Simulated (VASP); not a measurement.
# ScB2 (P6/mmm) in VASP: further runs

One crystal, ScB2, is run at these levels: BLYP+D3(BJ); tasks: single point, relaxation of cell and atoms.

Everything below comes from runs of VASP 6.6.1. Logs are shortened: lines on timing, memory, paths and dates and some standing lists are left out, and cuts for length are marked.

### 1 The crystal as given

It takes space group P6/mmm (No. 191, hexagonal). The conventional cell has a = 3.092 Å, b = 3.092 Å, c = 3.486 Å, α = 90.00°, β = 90.00°, γ = 120.00°. Sc (site symmetry 6/mmm) is surrounded by 12 B at 2.49 Å. Around B (site symmetry -6m2) lie 3 B at 1.78 Å.

### 2 Single point, BLYP+D3(BJ)

File INCAR:

```
  PREC = Accurate
  ENCUT = 520
  EDIFF = 1E-6
  ISMEAR = 0
  SIGMA = 0.1
  LREAL = False
  LASPH = True
  NELM = 60
  ALGO = Normal
  ISIF = 2
  LWAVE = False
  LCHARG = True
  GGA = B5
  ALDAX = 1.0
  AGGAX = 1.0
  AGGAC = 1.0
  ALDAC = 0.0
  IVDW = 12
  LELF = True
  LVHAR = True
  VDW_S6 = 1.0
  VDW_S8 = 2.6996
  VDW_A1 = 0.4298
  VDW_A2 = 4.2359
  NBANDS = 16
```

File KPOINTS:

```
regular mesh
0
Gamma
  12 12 10
```

File POSCAR:

```
ScB2
1.0
    3.0915118910      0.0000000000      0.0000000000
   -1.5457559455      2.6773278337      0.0000000000
    0.0000000000      0.0000000000      3.4858710040
Sc B
1 2
Direct
    0.0000000000      0.0000000000      0.0000000000
    0.3333333333      0.6666666667      0.5000000000
    0.6666666667      0.3333333333      0.5000000000
```

Potentials or basis: VASP PAW PBE potentials, release 64 (Sc_sv, B).

Command:

```bash
cat potpaw_PBE.64/Sc_sv/POTCAR potpaw_PBE.64/B/POTCAR > POTCAR
mpirun -np 1 vasp_std > vasp.out
```

OUTCAR:

```text
PREC = Accurate
   ENCUT = 520
   EDIFF = 1E-6
   ISMEAR = 0
   LREAL = False
   LASPH = True
   NELM = 60
   ISIF = 2
   GGA = B5
   IVDW = 12
 IVDW          = 12

 ion  position               nearest neighbor table
   1  0.000  0.000  0.000-   2 2.49   3 2.49   2 2.49   3 2.49   2 2.49   2 2.49   3 2.49   3 2.49
                             3 2.49   3 2.49   2 2.49   2 2.49
   2  0.333  0.667  0.500-   3 1.78   3 1.78   3 1.78   1 2.49   1 2.49   1 2.49   1 2.49   1 2.49
                             1 2.49
   3  0.667  0.333  0.500-   2 1.78   2 1.78   2 1.78   1 2.49   1 2.49   1 2.49   1 2.49   1 2.49
                             1 2.49

  LATTYP: Found a hexagonal cell.
 ALAT       =     3.0915118910
 C/A-ratio  =     1.1275618943

  Lattice vectors:

 A1 = (   3.0915118910,   0.0000000000,   0.0000000000)
 A2 = (  -1.5457559455,   2.6773278337,   0.0000000000)
 A3 = (   0.0000000000,   0.0000000000,   3.4858710040)

Analysis of symmetry for initial positions (statically):
=====================================================================
 Subroutine PRICEL returns:
 Original cell was already a primitive cell.

 Routine SETGRP: Setting up the symmetry group for a
 hexagonal supercell.

 Subroutine GETGRP returns: Found 24 space group operations
 (whereof 24 operations were pure point group operations)
 out of a pool of 24 trial point group operations.

The static configuration has the point symmetry D_6h.

Analysis of symmetry for dynamics (positions and initial velocities):
=====================================================================
 Subroutine PRICEL returns:
 Original cell was already a primitive cell.

 Routine SETGRP: Setting up the symmetry group for a
 hexagonal supercell.

 Subroutine GETGRP returns: Found 24 space group operations
 (whereof 24 operations were pure point group operations)
 out of a pool of 24 trial point group operations.

The dynamic configuration has the point symmetry D_6h.

 Subroutine INISYM returns: Found 24 space group operations
 (whereof 24 operations are pure point group operations),
 and found     1 'primitive' translations

----------------------------------------------------------------------------------------

                                     Primitive cell

  volume of cell :      28.8525

  direct lattice vectors                    reciprocal lattice vectors
     3.091511891  0.000000000  0.000000000     0.323466328  0.186753372  0.000000000
    -1.545755946  2.677327834  0.000000000     0.000000000  0.373506743  0.000000000
     0.000000000  0.000000000  3.485871004     0.000000000  0.000000000  0.286872348

  length of vectors
     3.091511891  3.091511891  3.485871004     0.373506743  0.373506743  0.286872348

  position of ions in fractional coordinates (direct lattice)
     0.000000000  0.000000000  0.000000000
     0.333333333  0.666666667  0.500000000
     0.666666667  0.333333333  0.500000000

  ion indices of the primitive-cell ions
   primitive index   ion index
                 1           1
                 2           2
                 3           3

----------------------------------------------------------------------------------------

 KPOINTS: regular mesh

Automatic generation of k-mesh.
 Grid dimensions read from file:
 generate k-points for:   12   12   10

 Generating k-lattice:

  Cartesian coordinates                     Fractional coordinates (reciprocal lattice)
     0.026955527  0.015562781  0.000000000     0.083333333 -0.000000000  0.000000000
     0.000000000  0.031125562  0.000000000     0.000000000  0.083333333  0.000000000
     0.000000000  0.000000000  0.028687235     0.000000000  0.000000000  0.100000000

  Length of vectors
     0.031125562  0.031125562  0.028687235

  Shift w.r.t. Gamma in fractional coordinates (k-lattice)
     0.000000000  0.000000000  0.000000000

 Subroutine IBZKPT returns following result:
 ===========================================

 Found    114 irreducible k-points:

 Following reciprocal coordinates:
            Coordinates               Weight
  0.000000  0.000000  0.000000      1.000000
  0.083333 -0.000000  0.000000      6.000000
  0.166667  0.000000  0.000000      6.000000
  0.250000  0.000000  0.000000      6.000000
  0.333333  0.000000  0.000000      6.000000
  0.416667 -0.000000  0.000000      6.000000
[... 16 lines left out ...]
  0.250000  0.000000  0.100000     12.000000
  0.333333  0.000000  0.100000     12.000000
 [... further k-points ...]
   k-points           NKPTS =    114   k-points in BZ     NKDIM =    114   number of bands    NBANDS=     16
   number of dos      NEDOS =    301   number of ions     NIONS =      3
   total plane-waves  NPLWV =  16128
   dimension x,y,z NGX =    24 NGY =   24 NGZ =   28
   dimension x,y,z NGXF=    48 NGYF=   48 NGZF=   56
   ions per type =               1   2
   NGX,Y,Z   is equivalent  to a cutoff of  12.91, 12.91, 13.35 a.u.
   NGXF,Y,Z  is equivalent  to a cutoff of  25.81, 25.81, 26.71 a.u.
 SYSTEM =  unknown system
   PREC   = accura    normal or accurate (medium, high low for compatibility)
   ISTART =      0    job   : 0-new  1-cont  2-samecut
   ICHARG =      2    charge: 1-file 2-atom 10-const
   ISPIN  =      1    spin polarized calculation?
   LNONCOLLINEAR =      F non collinear calculations
   LSORBIT =      F    spin-orbit coupling
   LASPH  =      T    aspherical Exc in radial PAW
   ENCUT  =  520.0 eV  38.22 Ry    6.18 a.u.   5.75  5.75  6.48*2*pi/ulx,y,z
   NELM   =     60;   NELMIN=  2; NELMDL= -5     # of ELM steps
   EDIFF  = 0.1E-05   stopping-criterion for ELM
   LREAL  =      F    real-space projection
   EDIFFG = 0.1E-04   stopping-criterion for IOM
   NSW    =      0    number of steps for IOM
   IBRION =     -1    ionic relax: 0-MD 1-quasi-New 2-CG
   NFREE  =      0    steps in history (QN), initial steepest desc. (CG)
   ISIF   =      2    stress and relaxation
   ISYM   =      2    0-nonsym 1-usesym 2-fastsym
   POTIM  = 0.5000    time-step for ionic-motion
   TEBEG  =    0.0;   TEEND  =   0.0 temperature during run
   PSTRESS=    0.0 pullay stress
   NELECT =      17.0000    total number of electrons
   NUPDOWN=      -1.0000    fix difference up-down
   EMIN   =  10.00;   EMAX   =-10.00  energy-range for DOS
   EFERMI =   0.00;   METHOD = LEGACY
   ISMEAR =     0;   SIGMA  =   0.10  broadening in eV -4-tet -1-fermi 0-gaus
   EFERMI_NEDOS =   21; number of points for ismear=-14 and -15
   IALGO  =     38    algorithm
   IMIX   =      4    mixing-type and parameters
     AMIX     =   0.40;   BMIX     =  1.00
     AMIX_MAG =   1.60;   BMIX_MAG =  1.00
  volume/ion in A,a.u.               =       9.62        64.90
  Fermi-wavevector in a.u.,A,eV,Ry     =   1.372450  2.593554 25.628194  1.883619
  Thomas-Fermi vector in A             =   2.498056
   LORBIT       =      0    0 simple, 1 ext, 2 COOP (PROOUT), +10 PAW based schemes
   GGA     = B5    functional components
   LHFCALC =     F    Hartree Fock is set to
   AEXX    =    0.0000 exact exchange contribution
   IVDW    =    12    specifies the selected vdW correction
   LEPSILON=     F    determine dielectric tensor
   LRPA    =     F    only Hartree local field effects (RPA)
 non-spin polarized calculation
 Gauss-broadening in eV      SIGMA  =   0.10
  energy-cutoff  :      520.00
  volume of cell :       28.85
 maximum number of plane-waves:       790
 NGX is ok and might be reduce to    24
   NGX = 11   NGY = 11   NGZ = 13

 number of electron      17.0000002 magnetization

 Free energy of the ion-electron system (eV)
  ---------------------------------------------------
  ext. energy  EPLUGINS =         0.00000000
  ---------------------------------------------------
  free energy    TOTEN  =       -19.77412071 eV

  energy without entropy =      -19.76965901  energy(sigma->0) =      -19.77188986

 E-fermi :   6.7817     XC(G=0): -11.4761

 val. band max:        6.7684203382   @ k =   0.1667   0.1667   0.5000
 cond. band min:       6.8687668179   @ k =   0.2500   0.0000   0.0000
 fundamental gap:      0.1003464796
 Fermi energy:         6.7817428460

 k-point     1 :       0.0000    0.0000    0.0000
  band No.  band energies     occupation
      1     -41.3919      2.00000
      2     -20.2544      2.00000
      3     -19.9066      2.00000
      4     -19.9066      2.00000
      5      -4.9160      2.00000
      6       5.1770      2.00000
[... 8 lines left out ...]
     15      13.7385      0.00000
     16      14.2993      0.00000

 k-point     2 :       0.0833   -0.0000    0.0000
  band No.  band energies     occupation
      1     -41.3863      2.00000
      2     -20.2472      2.00000
      3     -19.9475      2.00000
      4     -19.9155      2.00000
      5      -4.7853      2.00000
      6       5.1221      2.00000
[... 8 lines left out ...]
     15      14.4128      0.00000
     16      14.7572      0.00000

 k-point     3 :       0.1667    0.0000    0.0000
  band No.  band energies     occupation
      1     -41.3707      2.00000
      2     -20.2272      2.00000
      3     -20.0578      2.00000
      4     -19.9398      2.00000
      5      -4.4024      2.00000
      6       4.3877      2.00000
[... 8 lines left out ...]
     15      15.1481      0.00000
     16      15.8791      0.00000

 k-point     4 :       0.2500    0.0000    0.0000
  band No.  band energies     occupation
      1     -41.3494      2.00000
      2     -20.2052      2.00000
      3     -20.1999      2.00000
      4     -19.9726      2.00000
      5      -3.7904      2.00000
      6       3.0832      2.00000
[... 8 lines left out ...]
     15      14.6403      0.00000
     16      16.8306      0.00000

 k-point     5 :       0.3333    0.0000    0.0000
  band No.  band energies     occupation
      1     -41.3280      2.00000
      2     -20.3491      2.00000
      3     -20.1725      2.00000
      4     -20.0053      2.00000
      5      -2.9784      2.00000
      6       1.7158      2.00000
[... 8 lines left out ...]
     15      14.8561      0.00000
     16      16.6520      0.00000

 k-point     6 :       0.4167   -0.0000    0.0000
  band No.  band energies     occupation
      1     -41.3122      2.00000
      2     -20.4523      2.00000
      3     -20.1523      2.00000
      4     -20.0290      2.00000
      5      -1.9951      2.00000
      6       0.3828      2.00000
[... 8 lines left out ...]
     15      15.3633      0.00000
     16      16.0570      0.00000
[... 267 lines left out ...]
 k-point    21 :       0.0833   -0.0000    0.1000
  band No.  band energies     occupation
      1     -41.3851      2.00000
      2     -20.2665      2.00000
      3     -19.9461      2.00000
      4     -19.9142      2.00000
      5      -4.6738      2.00000
      6       4.4376      2.00000
[... 8 lines left out ...]
     15      14.7030      0.00000
     16      14.7260      0.00000

 k-point    22 :       0.1667    0.0000    0.1000
  band No.  band energies     occupation
      1     -41.3695      2.00000
      2     -20.2460      2.00000
      3     -20.0558      2.00000
      4     -19.9383      2.00000
      5      -4.3014      2.00000
      6       4.3506      2.00000
[... 8 lines left out ...]
     15      15.1555      0.00000
     16      15.9940      0.00000

 k-point    23 :       0.2500    0.0000    0.1000
  band No.  band energies     occupation
      1     -41.3483      2.00000
      2     -20.2195      2.00000
      3     -20.2008      2.00000
      4     -19.9710      2.00000
      5      -3.7063      2.00000
      6       3.0799      2.00000
[... 8 lines left out ...]
     15      14.9743      0.00000
     16      17.1199      0.00000

 k-point    24 :       0.3333    0.0000    0.1000
  band No.  band energies     occupation
      1     -41.3269      2.00000
      2     -20.3463      2.00000
      3     -20.1889      2.00000
      4     -20.0035      2.00000
      5      -2.9166      2.00000
      6       1.7109      2.00000
[... 8 lines left out ...]
     15      14.8644      0.00000
     16      17.0748      0.00000

 [... further k-points ...]

------------------------ aborting loop because EDIFF is reached ----------------------------------------

 Edisp (eV)   -2.39991

 E8    (eV) :    -1.7329

  FORCE on cell =-STRESS in cart. coord.  units (eV):
  Direction    XX          YY          ZZ          XY          YZ          ZX
  --------------------------------------------------------------------------------------
  -------------------------------------------------------------------------------------
  Total       0.06814     0.06814     0.13326     0.00000     0.00000     0.00000
  in kB       3.78390     3.78390     7.39998     0.00000     0.00000     0.00000
  external pressure =        4.99 kB  Pullay stress =        0.00 kB

 VOLUME and BASIS-vectors are now :
 -----------------------------------------------------------------------------
  energy-cutoff  :      520.00
  volume of cell :       28.85
      direct lattice vectors                 reciprocal lattice vectors
     3.091511891  0.000000000  0.000000000     0.323466328  0.186753372  0.000000000
    -1.545755946  2.677327834  0.000000000     0.000000000  0.373506743  0.000000000
     0.000000000  0.000000000  3.485871004     0.000000000  0.000000000  0.286872348

 POSITION                                       TOTAL-FORCE (eV/Angst)
 -----------------------------------------------------------------------------------
      0.00000      0.00000      0.00000         0.000000      0.000000      0.000000
     -0.00000      1.78489      1.74294        -0.000000      0.000000      0.000000
      1.54576      0.89244      1.74294         0.000000      0.000000      0.000000
 -----------------------------------------------------------------------------------
    total drift:                               -0.000000      0.000000     -0.000000

  FREE ENERGIE OF THE ION-ELECTRON SYSTEM (eV)
  ---------------------------------------------------
  free  energy   TOTEN  =       -22.1740320261 eV

  energy  without entropy=      -22.1695703287  energy(sigma->0) =      -22.17180118
```

Wall time 26 s (1 thread of Intel Xeon 6975P-C (Granite Rapids), shared host); peak memory 0.19 GiB.

Results:

```
Free energy                : -22.1740 eV
Pressure                   : 0.5 GPa
Band gap on the k mesh     : none (metal or under the smearing width)
Dispersion energy per atom : -0.800 eV
```

Stress tensor (GPa, compression positive):
```
0.38 0.00 0.00
0.00 0.38 0.00
0.00 0.00 0.74
```

Caveat: the PAW data sets were made with another functional, which shifts forces and pressure a little; pairwise dispersion overbinds metals, which lowers pressure and volume.

### 3 Relaxation of cell and atoms, BLYP+D3(BJ)

This run uses another cell than the first one, of 10.08 Å³/atom, 1.048 times its volume.

File INCAR:

```
SYSTEM = ScB2
  AGGAC = 1.0
  AGGAX = 1.0
  ALDAC = 0.0
  ALDAX = 1.0
  ALGO = Normal
  EDIFF = 1E-7
  EDIFFG = -0.005
  ENCUT = 600
  GGA = B5
  IBRION = 2
  ISIF = 3
  ISMEAR = 0
  IVDW = 12
  LASPH = .TRUE.
  LCHARG = .FALSE.
  LREAL = .FALSE.
  LWAVE = .FALSE.
  NELM = 60
  NSW = 80
  PREC = Accurate
  SIGMA = 0.1
  VDW_A1 = 0.4298
  VDW_A2 = 4.2359
  VDW_S6 = 1.0
  VDW_S8 = 2.6996
```

File KPOINTS:

```
k-points
0
G
  12 12 10
  0 0 0
```

File POSCAR:

```
ScB2
1.0
    3.1500000000      0.0000000000      0.0000000000
   -1.5750000000      2.7279800219      0.0000000000
    0.0000000000      0.0000000000      3.5200000000
Sc B
1 2
Direct
    0.0000000000      0.0000000000      0.0000000000
    0.3333333333      0.6666666667      0.5000000000
    0.6666666667      0.3333333333      0.5000000000
```

Potentials or basis: VASP PAW PBE potentials, release 64 (Sc_sv, B).

Command:

```bash
cat potpaw_PBE.64/Sc_sv/POTCAR potpaw_PBE.64/B/POTCAR > POTCAR
mpirun -np 1 vasp_std > vasp.out
```

Run time: 2.9 min. Hardware: 1 thread of Intel Xeon 6975P-C (Granite Rapids), shared host; peak memory 0.22 GiB.

The run converged. Its results:

```yaml
Free_energy: -22.1759 eV
Relaxed_volume: 9.64 Å³/atom
Relaxed_cell: a = 3.093 Å, b = 3.093 Å, c = 3.492 Å, α = 90.00°, β = 90.00°, γ = 120.00°
Space_group_after_relaxing_to_0.05_Å: P6/mmm (No. 191)
Energy_gained_by_relaxing: 13.2 meV/atom
Ionic_steps: 8
Pressure_after_relaxing: 0.0 GPa
Band_gap_on_the_k_mesh: none (metal or under the smearing width)
Dispersion_energy_per_atom: -0.798 eV
```

The path:
```csv
step,energy change (eV),largest force (eV/Å),pressure (GPa),volume (Å³)
1,0.0000,0.0000,-8.55,30.25
2,-0.0157,0.0000,7.66,27.95
3,-0.0395,0.0000,0.03,28.92
4,-0.0395,0.0000,0.21,28.90
5,-0.0395,0.0000,-0.10,28.95
6,-0.0395,0.0000,-0.06,28.94
7,-0.0395,0.0000,-0.06,28.94
8,-0.0395,0.0000,0.02,28.93
```

Final structure:
```
Sc B
1.0
     3.09291    0.00000    0.00000
    -1.54646    2.67854    0.00000
     0.00000    0.00000    3.49195
Sc B
1 2
Direct
  0.00000 0.00000 0.00000
  0.33333 0.66667 0.50000
  0.66667 0.33333 0.50000
```

Levels at points of the mesh, in eV from the Fermi level:
| k point | band 7 | band 8 | band 9 | band 10 | band 11 | band 12 |
| --- | --- | --- | --- | --- | --- | --- |
| (0.00, 0.00, 0.00) | -0.93 | -0.93 | -0.37 | 4.07 | 4.07 | 4.79 |
| (0.50, 0.00, 0.00) | -2.06 | -1.93 | -0.39 | 3.38 | 3.73 | 5.04 |
| (0.00, 0.00, 0.50) | 0.43 | 0.43 | 2.08 | 2.08 | 2.39 | 2.39 |
| (0.50, 0.00, 0.50) | -2.99 | -2.11 | -1.47 | 4.31 | 5.20 | 5.93 |

Caveat: the PAW data sets were made with another functional, which shifts forces and pressure a little; pairwise dispersion overbinds metals, which lowers pressure and volume.
